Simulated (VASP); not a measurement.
# TaRu (P4/mmm) in VASP: notebook, part 2 of 2

VASP 6.6.1. The steps go on from the part before.

## 3. Single point, PBEsol (volume 15.477 Å^3 an atom, c/a of the conventional cell 0.8702)

INCAR reads:

```
SYSTEM = TaRu
PREC = Accurate
ENCUT = 520
EDIFF = 1E-7
ISMEAR = 0
SIGMA = 0.15
LREAL = .False.
LASPH = .True.
NELM = 100
ALGO = Fast
ISIF = 2
LWAVE = .False.
LCHARG = .False.
GGA = PS
NBANDS = 20
```

KPOINTS reads:

```
Automatic mesh
0
Gamma
  16 16 16
  0 0 0
```

POSCAR reads:

```
TaRu
1.0
    3.2887427140      0.0000000000      0.0000000000
    0.0000000000      3.2887427140      0.0000000000
    0.0000000000      0.0000000000      2.8618639097
Ta Ru
1 1
Direct
    0.5000000000      0.5000000000      0.5000000000
    0.0000000000      0.0000000000      0.0000000000
```

Potentials or basis: VASP PAW PBE potentials, release 64 (Ta_pv, Ru_pv).

Started as:

```bash
$ cat potpaw_PBE.64/Ta_pv/POTCAR potpaw_PBE.64/Ru_pv/POTCAR > POTCAR
$ mpirun -np 1 vasp_std > vasp.out
```

OUTCAR:

```text
SYSTEM = TaRu
   PREC = Accurate
   ENCUT = 520
   EDIFF = 1E-7
   ISMEAR = 0
   LREAL = .False.
   LASPH = .True.
   NELM = 100
   ISIF = 2
   GGA = PS

 ion  position               nearest neighbor table
   1  0.500  0.500  0.500-   2 2.73   2 2.73   2 2.73   2 2.73   2 2.73   2 2.73   2 2.73   2 2.73

   2  0.000  0.000  0.000-   1 2.73   1 2.73   1 2.73   1 2.73   1 2.73   1 2.73   1 2.73   1 2.73

  LATTYP: Found a simple tetragonal cell.
 ALAT       =     3.2887427140
 C/A-ratio  =     0.8702000000

  Lattice vectors:

 A1 = (   3.2887427140,   0.0000000000,   0.0000000000)
 A2 = (   0.0000000000,   3.2887427140,   0.0000000000)
 A3 = (   0.0000000000,   0.0000000000,   2.8618639097)

Analysis of symmetry for initial positions (statically):
=====================================================================
 Subroutine PRICEL returns:
 Original cell was already a primitive cell.

 Routine SETGRP: Setting up the symmetry group for a
 simple tetragonal supercell.

 Subroutine GETGRP returns: Found 16 space group operations
 (whereof 16 operations were pure point group operations)
 out of a pool of 16 trial point group operations.

The static configuration has the point symmetry D_4h.

Analysis of symmetry for dynamics (positions and initial velocities):
=====================================================================
 Subroutine PRICEL returns:
 Original cell was already a primitive cell.

 Routine SETGRP: Setting up the symmetry group for a
 simple tetragonal supercell.

 Subroutine GETGRP returns: Found 16 space group operations
 (whereof 16 operations were pure point group operations)
 out of a pool of 16 trial point group operations.

The dynamic configuration has the point symmetry D_4h.

 Subroutine INISYM returns: Found 16 space group operations
 (whereof 16 operations are pure point group operations),
 and found     1 'primitive' translations

----------------------------------------------------------------------------------------

                                     Primitive cell

  volume of cell :      30.9534

  direct lattice vectors                    reciprocal lattice vectors
     3.288742714  0.000000000  0.000000000     0.304067568  0.000000000  0.000000000
     0.000000000  3.288742714  0.000000000     0.000000000  0.304067568  0.000000000
     0.000000000  0.000000000  2.861863910     0.000000000  0.000000000  0.349422625

  length of vectors
     3.288742714  3.288742714  2.861863910     0.304067568  0.304067568  0.349422625

  position of ions in fractional coordinates (direct lattice)
     0.500000000  0.500000000  0.500000000
     0.000000000  0.000000000  0.000000000

  ion indices of the primitive-cell ions
   primitive index   ion index
                 1           1
                 2           2

----------------------------------------------------------------------------------------

 KPOINTS: Automatic mesh

Automatic generation of k-mesh.
 Grid dimensions read from file:
 generate k-points for:   16   16   16

 Generating k-lattice:

  Cartesian coordinates                     Fractional coordinates (reciprocal lattice)
     0.019004223  0.000000000  0.000000000     0.062500000  0.000000000  0.000000000
     0.000000000  0.019004223  0.000000000     0.000000000  0.062500000  0.000000000
     0.000000000  0.000000000  0.021838914     0.000000000  0.000000000  0.062500000

  Length of vectors
     0.019004223  0.019004223  0.021838914

  Shift w.r.t. Gamma in fractional coordinates (k-lattice)
     0.000000000  0.000000000  0.000000000

 Subroutine IBZKPT returns following result:
 ===========================================

 Found    405 irreducible k-points:

 Following reciprocal coordinates:
            Coordinates               Weight
  0.000000  0.000000  0.000000      1.000000
  0.062500  0.000000  0.000000      4.000000
  0.125000  0.000000  0.000000      4.000000
  0.187500  0.000000  0.000000      4.000000
  0.250000  0.000000  0.000000      4.000000
  0.312500  0.000000  0.000000      4.000000
[... 16 lines left out ...]
  0.437500  0.125000  0.000000      8.000000
  0.500000  0.125000  0.000000      4.000000
 [... further k-points ...]
   k-points           NKPTS =    405   k-points in BZ     NKDIM =    405   number of bands    NBANDS=     20
   number of dos      NEDOS =    301   number of ions     NIONS =      2
   total plane-waves  NPLWV =  13824
   dimension x,y,z NGX =    24 NGY =   24 NGZ =   24
   dimension x,y,z NGXF=    48 NGYF=   48 NGZF=   48
   ions per type =               1   1
   NGX,Y,Z   is equivalent  to a cutoff of  12.13, 12.13, 13.94 a.u.
   NGXF,Y,Z  is equivalent  to a cutoff of  24.26, 24.26, 27.88 a.u.
 SYSTEM =  TaRu
   PREC   = accura    normal or accurate (medium, high low for compatibility)
   ISTART =      0    job   : 0-new  1-cont  2-samecut
   ICHARG =      2    charge: 1-file 2-atom 10-const
   ISPIN  =      1    spin polarized calculation?
   LNONCOLLINEAR =      F non collinear calculations
   LSORBIT =      F    spin-orbit coupling
   LASPH  =      T    aspherical Exc in radial PAW
   ENCUT  =  520.0 eV  38.22 Ry    6.18 a.u.   6.11  6.11  5.32*2*pi/ulx,y,z
   NELM   =    100;   NELMIN=  2; NELMDL= -5     # of ELM steps
   EDIFF  = 0.1E-06   stopping-criterion for ELM
   LREAL  =      F    real-space projection
   EDIFFG = 0.1E-05   stopping-criterion for IOM
   NSW    =      0    number of steps for IOM
   IBRION =     -1    ionic relax: 0-MD 1-quasi-New 2-CG
   NFREE  =      0    steps in history (QN), initial steepest desc. (CG)
   ISIF   =      2    stress and relaxation
   ISYM   =      2    0-nonsym 1-usesym 2-fastsym
   POTIM  = 0.5000    time-step for ionic-motion
   TEBEG  =    0.0;   TEEND  =   0.0 temperature during run
   PSTRESS=    0.0 pullay stress
   NELECT =      25.0000    total number of electrons
   NUPDOWN=      -1.0000    fix difference up-down
   EMIN   =  10.00;   EMAX   =-10.00  energy-range for DOS
   EFERMI =   0.00;   METHOD = LEGACY
   ISMEAR =     0;   SIGMA  =   0.15  broadening in eV -4-tet -1-fermi 0-gaus
   EFERMI_NEDOS =   21; number of points for ismear=-14 and -15
   IALGO  =     68    algorithm
   IMIX   =      4    mixing-type and parameters
     AMIX     =   0.40;   BMIX     =  1.00
     AMIX_MAG =   1.60;   BMIX_MAG =  1.00
  volume/ion in A,a.u.               =      15.48       104.44
  Fermi-wavevector in a.u.,A,eV,Ry     =   1.524586  2.881050 31.624869  2.324362
  Thomas-Fermi vector in A             =   2.632873
   LORBIT       =      0    0 simple, 1 ext, 2 COOP (PROOUT), +10 PAW based schemes
   GGA     = PS    functional components
   LHFCALC =     F    Hartree Fock is set to
   AEXX    =    0.0000 exact exchange contribution
   IVDW    =     0    specifies the selected vdW correction
   LEPSILON=     F    determine dielectric tensor
   LRPA    =     F    only Hartree local field effects (RPA)
 non-spin polarized calculation
 RMM-DIIS sequential band-by-band and
 Gauss-broadening in eV      SIGMA  =   0.15
  energy-cutoff  :      520.00
  volume of cell :       30.95
 maximum number of plane-waves:       866
   NGX = 13   NGY = 13   NGZ = 11

 number of electron      25.0000007 magnetization

 Free energy of the ion-electron system (eV)
  ---------------------------------------------------
  ext. energy  EPLUGINS =         0.00000000
  ---------------------------------------------------
  free energy    TOTEN  =       -23.16869853 eV

  energy without entropy =      -23.14266282  energy(sigma->0) =      -23.15568067

 E-fermi :   9.3493     XC(G=0): -13.5082

 val. band max:        9.3464411403   @ k =   0.1250   0.1250   0.3750
 cond. band min:       9.3521202184   @ k =   0.3125   0.3125   0.1250
 fundamental gap:      0.0056790781
 Fermi energy:         9.3493225321

 k-point     1 :       0.0000    0.0000    0.0000
  band No.  band energies     occupation
      1     -33.4869      2.00000
      2     -33.4869      2.00000
      3     -33.2170      2.00000
      4     -25.2790      2.00000
      5     -25.2790      2.00000
      6     -24.9461      2.00000
[... 12 lines left out ...]
     19      16.7019      0.00000
     20      20.7466      0.00000

 k-point     2 :       0.0625    0.0000    0.0000
  band No.  band energies     occupation
      1     -33.4891      2.00000
      2     -33.4861      2.00000
      3     -33.2165      2.00000
      4     -25.2892      2.00000
      5     -25.2798      2.00000
      6     -24.9462      2.00000
[... 498 lines left out ...]
 k-point    24 :       0.5000    0.1250    0.0000
  band No.  band energies     occupation
      1     -33.5487      2.00000
      2     -33.4821      2.00000
      3     -33.2045      2.00000
      4     -25.5267      2.00000
      5     -25.3227      2.00000
      6     -24.9455      2.00000
[... 12 lines left out ...]
     19      20.0090      0.00000
     20      22.7180      0.00000

 [... further k-points ...]
[... 5 lines left out ...]
  --------------------------------------------------------------------------------------
  -------------------------------------------------------------------------------------
  Total       -0.9269308     -0.9269308      2.5677343      0.0000000      0.0000000      0.0000000
  in kB      -47.9787723    -47.9787723    132.9082345      0.0000000      0.0000000      0.0000000
  external PRESSURE =      12.3168966 kB  Pullay stress =       0.0000000 kB

 VOLUME and BASIS-vectors are now :
 -----------------------------------------------------------------------------
  energy-cutoff  :      520.00
  volume of cell :       30.95
      direct lattice vectors                 reciprocal lattice vectors
     3.288742714  0.000000000  0.000000000     0.304067568  0.000000000  0.000000000
     0.000000000  3.288742714  0.000000000     0.000000000  0.304067568  0.000000000
     0.000000000  0.000000000  2.861863910     0.000000000  0.000000000  0.349422625

 POSITION                                       TOTAL-FORCE (eV/Angst)
 -----------------------------------------------------------------------------------
      1.64437      1.64437      1.43093         0.000000      0.000000      0.000000
      0.00000      0.00000      0.00000         0.000000      0.000000      0.000000
 -----------------------------------------------------------------------------------
    total drift:                                0.000000      0.000000     -0.000000

  FREE ENERGIE OF THE ION-ELECTRON SYSTEM (eV)
  ---------------------------------------------------
  free  energy   TOTEN  =       -23.1686985279 eV

  energy  without entropy=      -23.1426628212  energy(sigma->0) =      -23.15568067
```

OSZICAR:

```text
N       E                     dE             d eps       ncg     rms          rms(c)
DAV:   1     0.228436022124E+03    0.22844E+03   -0.14192E+04 16200   0.129E+03
DAV:   2    -0.186967903400E+02   -0.24713E+03   -0.24180E+03 17520   0.399E+02
DAV:   3    -0.243540354692E+02   -0.56572E+01   -0.55878E+01 18964   0.619E+01
DAV:   4    -0.243962959405E+02   -0.42260E-01   -0.42186E-01 19316   0.536E+00
DAV:   5    -0.243969659292E+02   -0.66999E-03   -0.66985E-03 19632   0.588E-01    0.195E+01
RMM:   6    -0.234496618474E+02    0.94730E+00   -0.15022E+00 16871   0.970E+00    0.802E+00
RMM:   7    -0.234678804471E+02   -0.18219E-01   -0.73844E-01 17957   0.517E+00    0.556E+00
RMM:   8    -0.231728132510E+02    0.29507E+00   -0.42915E-01 17368   0.469E+00    0.753E-01
RMM:   9    -0.231686585531E+02    0.41547E-02   -0.19842E-02 19123   0.107E+00    0.201E-01
RMM:  10    -0.231686550851E+02    0.34680E-05   -0.27491E-03 20535   0.369E-01    0.987E-02
RMM:  11    -0.231686873904E+02   -0.32305E-04   -0.49760E-04 21175   0.151E-01    0.476E-02
RMM:  12    -0.231686981076E+02   -0.10717E-04   -0.12432E-04 22095   0.617E-02    0.237E-02
RMM:  13    -0.231686976167E+02    0.49089E-06   -0.21701E-05 21581   0.298E-02    0.363E-03
RMM:  14    -0.231686982525E+02   -0.63573E-06   -0.61410E-06 22470   0.133E-02    0.385E-03
RMM:  15    -0.231686984722E+02   -0.21978E-06   -0.86933E-07 17899   0.643E-03    0.115E-03
RMM:  16    -0.231686985279E+02   -0.55673E-07   -0.25009E-07 14025   0.313E-03
   1 F= -.23168699E+02 E0= -.23155681E+02  d E =-.260357E-01
```

stdout:

```text
POSCAR found type information on POSCAR TaRu
 POSCAR found :  2 types and       2 ions
 scaLAPACK will be used
 -----------------------------------------------------------------------------
|                                                                             |
|                                                                             |
|     You enforced a specific xc type in the INCAR file but a different       |
|     I HOPE YOU KNOW WHAT YOU ARE DOING!                                     |
|                                                                             |
 -----------------------------------------------------------------------------

 LDA part: xc-table for (Slater+PW92), standard interpolation
 POSCAR, INCAR and KPOINTS ok, starting setup
 FFT: planning ... GRIDC
 FFT: planning ... GRID_SOFT
 FFT: planning ... GRID
 WAVECAR not read
 entering main loop
WARNING in EDDRMM: call to ZHEGV failed, returncode =   6  3     19
```

It took 1.9 min on 1 thread of Intel Xeon 6975P-C, shared host; peak memory 0.35 GiB.

What came out:

- Free energy: -23.1687 eV
- Pressure: 1.2 GPa
- Band gap on the k mesh: none (metal or under the smearing width)

Caveat: the PAW data sets were made with another functional, which shifts forces and pressure a little. Spin-orbit coupling is left out, which matters for the levels of Ta.
